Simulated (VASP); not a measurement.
# TiAgHg2 (P4/mmm) in VASP: further runs

TiAgHg2 is run at these levels: PBEsol; tasks: single point.

Everything below comes from runs of VASP 6.6.1. Logs are shortened: lines on timing, memory, paths and dates and some standing lists are left out, and cuts for length are marked.

### 1 The cell of the first run

It takes space group P4/mmm (No. 123, tetragonal). Conventional cell: a = 4.164 Å, b = 4.164 Å, c = 4.073 Å, α = 90.00°, β = 90.00°, γ = 90.00°. Within 3.8 Å of Ti (site symmetry 4/mmm) lie 8 Hg at 2.91 Å and 4 Ag at 2.94 Å. Ag (site symmetry 4/mmm) has 8 Hg at 2.91 Å and 4 Ti at 2.94 Å within 3.8 Å. Within 3.8 Å of Hg (site symmetry mmm) lie 4 Ti at 2.91 Å and 4 Ag at 2.91 Å and 4 Hg at 2.94 Å.

### 2 Single point, PBEsol (17.66 Å³/atom)

Input file INCAR:

```
SYSTEM = TiAgHg2
PREC     = Accurate       ! precision mode
ENCUT    = 520            ! plane-wave cutoff, eV
EDIFF    = 1E-6           ! SCF threshold, eV
ISMEAR   = -1             ! smearing method
SIGMA    = 0.03           ! smearing width, eV
LREAL    = .FALSE.        ! projectors in reciprocal space
LASPH    = .TRUE.         ! aspherical terms in the spheres
NELM     = 100            ! most SCF steps
ALGO     = Normal         ! electronic algorithm
ISIF     = 2              ! what is computed and relaxed
LWAVE    = .FALSE.        ! write WAVECAR
LCHARG   = .FALSE.        ! write CHGCAR
GGA      = PS             ! functional
NBANDS   = 32             ! bands
```

Input file KPOINTS:

```
regular mesh
0
G
  8 8 8
  0 0 0
```

Input file POSCAR:

```
TiAgHg2
1.0
    4.1637874767      0.0000000000      0.0000000000
    0.0000000000      4.1637874767      0.0000000000
    0.0000000000      0.0000000000      4.0734884712
Ti Ag Hg
1 1 2
Direct
    0.5000000000      0.5000000000      0.0000000000
    0.0000000000      0.0000000000      0.0000000000
    0.0000000000      0.5000000000      0.5000000000
    0.5000000000      0.0000000000      0.5000000000
```

Potentials or basis: VASP PAW PBE potentials, release 64 (Ti_sv, Ag, Hg).

Command:

```console
$ cat potpaw_PBE.64/Ti_sv/POTCAR potpaw_PBE.64/Ag/POTCAR potpaw_PBE.64/Hg/POTCAR > POTCAR
$ mpirun -np 1 vasp_std > vasp.out
```

OUTCAR:

```text
SYSTEM = TiAgHg2
   PREC = Accurate
   ENCUT = 520
   EDIFF = 1E-6
   ISMEAR = -1
   LREAL = .FALSE.
   LASPH = .TRUE.
   NELM = 100
   ISIF = 2
   GGA = PS

 ion  position               nearest neighbor table
   1  0.500  0.500  0.000-   3 2.91   4 2.91   3 2.91   4 2.91   4 2.91   4 2.91   3 2.91   3 2.91
                             2 2.94   2 2.94   2 2.94   2 2.94
   2  0.000  0.000  0.000-   3 2.91   4 2.91   3 2.91   4 2.91   3 2.91   3 2.91   4 2.91   4 2.91
                             1 2.94   1 2.94   1 2.94   1 2.94
   3  0.000  0.500  0.500-   1 2.91   2 2.91   1 2.91   2 2.91   2 2.91   2 2.91   1 2.91   1 2.91
                             4 2.94   4 2.94   4 2.94   4 2.94
   4  0.500  0.000  0.500-   1 2.91   2 2.91   1 2.91   2 2.91   1 2.91   1 2.91   2 2.91   2 2.91
                             3 2.94   3 2.94   3 2.94   3 2.94

  LATTYP: Found a simple tetragonal cell.
 ALAT       =     4.1637874767
 C/A-ratio  =     0.9783132530

  Lattice vectors:

 A1 = (   4.1637874767,   0.0000000000,   0.0000000000)
 A2 = (   0.0000000000,   4.1637874767,   0.0000000000)
 A3 = (   0.0000000000,   0.0000000000,   4.0734884712)

Analysis of symmetry for initial positions (statically):
=====================================================================
 Subroutine PRICEL returns:
 Original cell was already a primitive cell.

 Routine SETGRP: Setting up the symmetry group for a
 simple tetragonal supercell.

 Subroutine GETGRP returns: Found 16 space group operations
 (whereof 16 operations were pure point group operations)
 out of a pool of 16 trial point group operations.

The static configuration has the point symmetry D_4h.

Analysis of symmetry for dynamics (positions and initial velocities):
=====================================================================
 Subroutine PRICEL returns:
 Original cell was already a primitive cell.

 Routine SETGRP: Setting up the symmetry group for a
 simple tetragonal supercell.

 Subroutine GETGRP returns: Found 16 space group operations
 (whereof 16 operations were pure point group operations)
 out of a pool of 16 trial point group operations.

The dynamic configuration has the point symmetry D_4h.

 Subroutine INISYM returns: Found 16 space group operations
 (whereof 16 operations are pure point group operations),
 and found     1 'primitive' translations

----------------------------------------------------------------------------------------

                                     Primitive cell

  volume of cell :      70.6226

  direct lattice vectors                    reciprocal lattice vectors
     4.163787477  0.000000000  0.000000000     0.240165956  0.000000000  0.000000000
     0.000000000  4.163787477  0.000000000     0.000000000  0.240165956  0.000000000
     0.000000000  0.000000000  4.073488471     0.000000000  0.000000000  0.245489832

  length of vectors
     4.163787477  4.163787477  4.073488471     0.240165956  0.240165956  0.245489832

  position of ions in fractional coordinates (direct lattice)
     0.500000000  0.500000000  0.000000000
     0.000000000  0.000000000  0.000000000
     0.000000000  0.500000000  0.500000000
     0.500000000  0.000000000  0.500000000

  ion indices of the primitive-cell ions
   primitive index   ion index
                 1           1
                 2           2
                 3           3
                 4           4

----------------------------------------------------------------------------------------

 KPOINTS: regular mesh

Automatic generation of k-mesh.
 Grid dimensions read from file:
 generate k-points for:    8    8    8

 Generating k-lattice:

  Cartesian coordinates                     Fractional coordinates (reciprocal lattice)
     0.030020745  0.000000000  0.000000000     0.125000000  0.000000000  0.000000000
     0.000000000  0.030020745  0.000000000     0.000000000  0.125000000  0.000000000
     0.000000000  0.000000000  0.030686229     0.000000000  0.000000000  0.125000000

  Length of vectors
     0.030020745  0.030020745  0.030686229

  Shift w.r.t. Gamma in fractional coordinates (k-lattice)
     0.000000000  0.000000000  0.000000000

 Subroutine IBZKPT returns following result:
 ===========================================

 Found     75 irreducible k-points:

 Following reciprocal coordinates:
            Coordinates               Weight
  0.000000  0.000000  0.000000      1.000000
  0.125000  0.000000  0.000000      4.000000
  0.250000  0.000000  0.000000      4.000000
  0.375000  0.000000  0.000000      4.000000
  0.500000  0.000000  0.000000      2.000000
  0.125000  0.125000  0.000000      4.000000
[... 16 lines left out ...]
  0.375000  0.125000  0.125000     16.000000
  0.500000  0.125000  0.125000      8.000000
 [... further k-points ...]
   k-points           NKPTS =     75   k-points in BZ     NKDIM =     75   number of bands    NBANDS=     32
   number of dos      NEDOS =    301   number of ions     NIONS =      4
   total plane-waves  NPLWV =  30720
   dimension x,y,z NGX =    32 NGY =   32 NGZ =   30
   dimension x,y,z NGXF=    64 NGYF=   64 NGZF=   60
   ions per type =               1   1   2
   NGX,Y,Z   is equivalent  to a cutoff of  12.78, 12.78, 12.24 a.u.
   NGXF,Y,Z  is equivalent  to a cutoff of  25.55, 25.55, 24.49 a.u.
 SYSTEM =  TiAgHg2
   PREC   = accura    normal or accurate (medium, high low for compatibility)
   ISTART =      0    job   : 0-new  1-cont  2-samecut
   ICHARG =      2    charge: 1-file 2-atom 10-const
   ISPIN  =      1    spin polarized calculation?
   LNONCOLLINEAR =      F non collinear calculations
   LSORBIT =      F    spin-orbit coupling
   LASPH  =      T    aspherical Exc in radial PAW
   ENCUT  =  520.0 eV  38.22 Ry    6.18 a.u.   7.74  7.74  7.57*2*pi/ulx,y,z
   NELM   =    100;   NELMIN=  2; NELMDL= -5     # of ELM steps
   EDIFF  = 0.1E-05   stopping-criterion for ELM
   LREAL  =      F    real-space projection
   EDIFFG = 0.1E-04   stopping-criterion for IOM
   NSW    =      0    number of steps for IOM
   IBRION =     -1    ionic relax: 0-MD 1-quasi-New 2-CG
   NFREE  =      0    steps in history (QN), initial steepest desc. (CG)
   ISIF   =      2    stress and relaxation
   ISYM   =      2    0-nonsym 1-usesym 2-fastsym
   POTIM  = 0.5000    time-step for ionic-motion
   TEBEG  =    0.0;   TEEND  =   0.0 temperature during run
   PSTRESS=    0.0 pullay stress
   NELECT =      47.0000    total number of electrons
   NUPDOWN=      -1.0000    fix difference up-down
   EMIN   =  10.00;   EMAX   =-10.00  energy-range for DOS
   EFERMI =   0.00;   METHOD = LEGACY
   ISMEAR =    -1;   SIGMA  =   0.03  broadening in eV -4-tet -1-fermi 0-gaus
   EFERMI_NEDOS =   21; number of points for ismear=-14 and -15
   IALGO  =     38    algorithm
   IMIX   =      4    mixing-type and parameters
     AMIX     =   0.40;   BMIX     =  1.00
     AMIX_MAG =   1.60;   BMIX_MAG =  1.00
  volume/ion in A,a.u.               =      17.66       119.15
  Fermi-wavevector in a.u.,A,eV,Ry     =   1.429309  2.701003 27.795687  2.042925
  Thomas-Fermi vector in A             =   2.549277
   LORBIT       =      0    0 simple, 1 ext, 2 COOP (PROOUT), +10 PAW based schemes
   GGA     = PS    functional components
   LHFCALC =     F    Hartree Fock is set to
   AEXX    =    0.0000 exact exchange contribution
   IVDW    =     0    specifies the selected vdW correction
   LEPSILON=     F    determine dielectric tensor
   LRPA    =     F    only Hartree local field effects (RPA)
 non-spin polarized calculation
  energy-cutoff  :      520.00
  volume of cell :       70.62
 maximum number of plane-waves:      1940
 NGX is ok and might be reduce to    32
   NGX = 15   NGY = 15   NGZ = 15

 number of electron      46.9999999 magnetization

 Free energy of the ion-electron system (eV)
  ---------------------------------------------------
  ext. energy  EPLUGINS =         0.00000000
  ---------------------------------------------------
  free energy    TOTEN  =       -12.54989626 eV

  energy without entropy =      -12.53528679  energy(sigma->0) =      -12.54259152

 E-fermi :   6.6365     XC(G=0): -12.3014

 val. band max:        6.6306461289   @ k =   0.3750   0.3750   0.2500
 cond. band min:       6.6496001264   @ k =   0.3750   0.0000   0.5000
 fundamental gap:      0.0189539974
 Fermi energy:         6.6364927043

 k-point     1 :       0.0000    0.0000    0.0000
  band No.  band energies     occupation
      1     -50.4325      2.00000
      2     -26.8133      2.00000
      3     -26.8133      2.00000
      4     -26.7574      2.00000
      5      -3.2206      2.00000
      6      -2.1597      2.00000
[... 24 lines left out ...]
     31      13.9387      0.00000
     32      15.1977      0.00000

 k-point     2 :       0.1250    0.0000    0.0000
  band No.  band energies     occupation
      1     -50.4324      2.00000
      2     -26.8150      2.00000
      3     -26.8134      2.00000
      4     -26.7576      2.00000
      5      -3.0503      2.00000
      6      -2.0724      2.00000
[... 24 lines left out ...]
     31      14.4050      0.00000
     32      15.1403      0.00000

 k-point     3 :       0.2500    0.0000    0.0000
  band No.  band energies     occupation
      1     -50.4322      2.00000
      2     -26.8191      2.00000
      3     -26.8136      2.00000
      4     -26.7581      2.00000
      5      -2.5569      2.00000
      6      -1.8279      2.00000
[... 24 lines left out ...]
     31      14.2503      0.00000
     32      14.5394      0.00000

 k-point     4 :       0.3750    0.0000    0.0000
  band No.  band energies     occupation
      1     -50.4321      2.00000
      2     -26.8232      2.00000
      3     -26.8138      2.00000
      4     -26.7586      2.00000
      5      -1.8428      2.00000
      6      -1.4799      2.00000
[... 24 lines left out ...]
     31      13.0057      0.00000
     32      13.4025      0.00000

 k-point     5 :       0.5000    0.0000    0.0000
  band No.  band energies     occupation
      1     -50.4320      2.00000
      2     -26.8248      2.00000
      3     -26.8139      2.00000
      4     -26.7588      2.00000
      5      -1.4441      2.00000
      6      -1.1930      2.00000
[... 584 lines left out ...]
     31      14.4486      0.00000
     32      14.6789      0.00000

 k-point    22 :       0.2500    0.1250    0.1250
  band No.  band energies     occupation
      1     -50.4321      2.00000
      2     -26.8189      2.00000
      3     -26.8152      2.00000
      4     -26.7602      2.00000
      5      -2.3847      2.00000
      6      -1.7310      2.00000
[... 24 lines left out ...]
     31      13.9564      0.00000
     32      14.4891      0.00000

 k-point    23 :       0.3750    0.1250    0.1250
  band No.  band energies     occupation
      1     -50.4319      2.00000
      2     -26.8226      2.00000
      3     -26.8153      2.00000
      4     -26.7604      2.00000
      5      -1.8573      2.00000
      6      -1.4455      2.00000
[... 24 lines left out ...]
     31      13.9225      0.00000
     32      14.5931      0.00000

 k-point    24 :       0.5000    0.1250    0.1250
  band No.  band energies     occupation
      1     -50.4319      2.00000
      2     -26.8241      2.00000
      3     -26.8153      2.00000
      4     -26.7606      2.00000
      5      -1.4431      2.00000
      6      -1.2987      2.00000
[... 24 lines left out ...]
     31      13.9192      0.00000
     32      14.7912      0.00000

 [... further k-points ...]

------------------------ aborting loop because EDIFF is reached ----------------------------------------

  FORCE on cell =-STRESS in cart. coord.  units (eV):
  Direction    XX          YY          ZZ          XY          YZ          ZX
  --------------------------------------------------------------------------------------
  -------------------------------------------------------------------------------------
  Total        3.2029930      3.2029930      2.3703530      0.0000000      0.0000000      0.0000000
  in kB       72.6646149     72.6646149     53.7749500      0.0000000      0.0000000      0.0000000
  external PRESSURE =      66.3680599 kB  Pullay stress =       0.0000000 kB

 VOLUME and BASIS-vectors are now :
 -----------------------------------------------------------------------------
  energy-cutoff  :      520.00
  volume of cell :       70.62
      direct lattice vectors                 reciprocal lattice vectors
     4.163787477  0.000000000  0.000000000     0.240165956  0.000000000  0.000000000
     0.000000000  4.163787477  0.000000000     0.000000000  0.240165956  0.000000000
     0.000000000  0.000000000  4.073488471     0.000000000  0.000000000  0.245489832

 POSITION                                       TOTAL-FORCE (eV/Angst)
 -----------------------------------------------------------------------------------
      2.08189      2.08189      0.00000         0.000000      0.000000      0.000000
      0.00000      0.00000      0.00000         0.000000      0.000000      0.000000
      0.00000      2.08189      2.03674         0.000000      0.000000      0.000000
      2.08189      0.00000      2.03674         0.000000      0.000000      0.000000
 -----------------------------------------------------------------------------------
    total drift:                                0.000000     -0.000000     -0.000000

  FREE ENERGIE OF THE ION-ELECTRON SYSTEM (eV)
  ---------------------------------------------------
  free  energy   TOTEN  =       -12.5498962618 eV

  energy  without entropy=      -12.5352867872  energy(sigma->0) =      -12.54259152
```

It took 92 s on 1 thread of Intel Xeon Platinum 8259CL at 2.50GHz (Skylake/Cascade Lake), shared host; peak memory 0.3 GiB.

What came out:

```
Free energy            : -12.5499 eV
Pressure               : 6.6 GPa
Band gap on the k mesh : zero (an odd number of electrons rules out a gap without spin polarisation)
```

Caveat: the cell stands under pressure; the PAW data sets were made with another functional, which shifts forces and pressure a little; spin-orbit coupling is left out, which moves the levels of the heavy elements.

### 3 Single point, PBEsol (18.18 Å³/atom)

This run uses another cell than the first one, of 18.18 Å³/atom.

Input file INCAR:

```
SYSTEM = TiAgHg2
PREC = Accurate ; ENCUT = 520
EDIFF = 1E-6 ; ISMEAR = -1
SIGMA = 0.03 ; LREAL = .FALSE.
LASPH = .TRUE. ; NELM = 100
ALGO = Normal ; ISIF = 2
LWAVE = .FALSE. ; LCHARG = .FALSE.
GGA = PS ; NBANDS = 32
```

KPOINTS is that of step 2.

Input file POSCAR:

```
TiAgHg2
1.0
    4.2046115258      0.0000000000      0.0000000000
    0.0000000000      4.2046115258      0.0000000000
    0.0000000000      0.0000000000      4.1134271795
Ti Ag Hg
1 1 2
Direct
    0.5000000000      0.5000000000      0.0000000000
    0.0000000000      0.0000000000      0.0000000000
    0.0000000000      0.5000000000      0.5000000000
    0.5000000000      0.0000000000      0.5000000000
```

Potentials or basis: VASP PAW PBE potentials, release 64 (Ti_sv, Ag, Hg).

Command:

```console
$ cat potpaw_PBE.64/Ti_sv/POTCAR potpaw_PBE.64/Ag/POTCAR potpaw_PBE.64/Hg/POTCAR > POTCAR
$ mpirun -np 1 vasp_std > vasp.out
```

OUTCAR:

```text
SYSTEM = TiAgHg2
   PREC = Accurate
   ENCUT = 520
   EDIFF = 1E-6
   ISMEAR = -1
   LREAL = .FALSE.
   LASPH = .TRUE.
   NELM = 100
   ISIF = 2
   GGA = PS

 ion  position               nearest neighbor table
   1  0.500  0.500  0.000-   3 2.94   4 2.94   3 2.94   4 2.94   4 2.94   4 2.94   3 2.94   3 2.94
                             2 2.97   2 2.97   2 2.97   2 2.97
   2  0.000  0.000  0.000-   3 2.94   4 2.94   3 2.94   4 2.94   3 2.94   3 2.94   4 2.94   4 2.94
                             1 2.97   1 2.97   1 2.97   1 2.97
   3  0.000  0.500  0.500-   1 2.94   2 2.94   1 2.94   2 2.94   2 2.94   2 2.94   1 2.94   1 2.94
                             4 2.97   4 2.97   4 2.97   4 2.97
   4  0.500  0.000  0.500-   1 2.94   2 2.94   1 2.94   2 2.94   1 2.94   1 2.94   2 2.94   2 2.94
                             3 2.97   3 2.97   3 2.97   3 2.97

  LATTYP: Found a simple tetragonal cell.
 ALAT       =     4.2046115258
 C/A-ratio  =     0.9783132530

  Lattice vectors:

 A1 = (   4.2046115258,   0.0000000000,   0.0000000000)
 A2 = (   0.0000000000,   4.2046115258,   0.0000000000)
 A3 = (   0.0000000000,   0.0000000000,   4.1134271795)

Analysis of symmetry for initial positions (statically):
=====================================================================
 Subroutine PRICEL returns:
[... 180 lines left out ...]
 Fermi energy:         6.3056272714

 k-point     1 :       0.0000    0.0000    0.0000
  band No.  band energies     occupation
      1     -50.8181      2.00000
      2     -27.1922      2.00000
      3     -27.1922      2.00000
      4     -27.1366      2.00000
      5      -3.3112      2.00000
      6      -2.3001      2.00000
[... 829 lines left out ...]
     31      13.4100      0.00000
     32      14.2207      0.00000

 [... further k-points ...]

------------------------ aborting loop because EDIFF is reached ----------------------------------------

  FORCE on cell =-STRESS in cart. coord.  units (eV):
  Direction    XX          YY          ZZ          XY          YZ          ZX
  --------------------------------------------------------------------------------------
  -------------------------------------------------------------------------------------
  Total        1.5107882      1.5107882      0.7093585      0.0000000      0.0000000      0.0000000
  in kB       33.2857702     33.2857702     15.6286248      0.0000000      0.0000000      0.0000000
  external PRESSURE =      27.4000551 kB  Pullay stress =       0.0000000 kB

 VOLUME and BASIS-vectors are now :
 -----------------------------------------------------------------------------
  energy-cutoff  :      520.00
  volume of cell :       72.72
      direct lattice vectors                 reciprocal lattice vectors
     4.204611526  0.000000000  0.000000000     0.237834100  0.000000000  0.000000000
     0.000000000  4.204611526  0.000000000     0.000000000  0.237834100  0.000000000
     0.000000000  0.000000000  4.113427180     0.000000000  0.000000000  0.243106285

 POSITION                                       TOTAL-FORCE (eV/Angst)
 -----------------------------------------------------------------------------------
      2.10231      2.10231      0.00000         0.000000      0.000000      0.000000
      0.00000      0.00000      0.00000         0.000000      0.000000      0.000000
      0.00000      2.10231      2.05671         0.000000      0.000000      0.000000
      2.10231      0.00000      2.05671         0.000000      0.000000      0.000000
 -----------------------------------------------------------------------------------
    total drift:                                0.000000     -0.000000     -0.000000

  FREE ENERGIE OF THE ION-ELECTRON SYSTEM (eV)
  ---------------------------------------------------
  free  energy   TOTEN  =       -12.6120062055 eV

  energy  without entropy=      -12.5968125999  energy(sigma->0) =      -12.60440940
```

Run time: 95 s. Hardware: 1 thread of Intel Xeon Platinum 8259CL at 2.50GHz (Skylake/Cascade Lake), shared host; peak memory 0.3 GiB.

Results:

```yaml
Free_energy: -12.6120 eV
Pressure: 2.7 GPa
Band_gap_on_the_k_mesh: zero (an odd number of electrons rules out a gap without spin polarisation)
```

Levels at points of the mesh, in eV from the Fermi level:
```csv
k point,band 21,band 22,band 23,band 24,band 25,band 26
"(0.00, 0.00, 0.00)",-0.26,0.20,0.20,0.31,0.63,1.38
"(0.50, 0.00, 0.00)",-3.77,-0.23,-0.12,0.03,0.88,1.31
"(0.50, 0.50, 0.00)",-3.35,-3.35,-2.81,0.21,0.21,0.90
"(0.00, 0.00, 0.50)",-4.08,-0.37,-0.37,0.09,0.96,1.32
"(0.50, 0.00, 0.50)",-2.56,-2.40,-1.54,0.07,0.32,0.99
"(0.50, 0.50, 0.50)",-1.73,-1.63,-1.63,-1.17,-1.17,-0.36
```

Caveat: the PAW data sets were made with another functional, which shifts forces and pressure a little; spin-orbit coupling is left out, which moves the levels of the heavy elements.
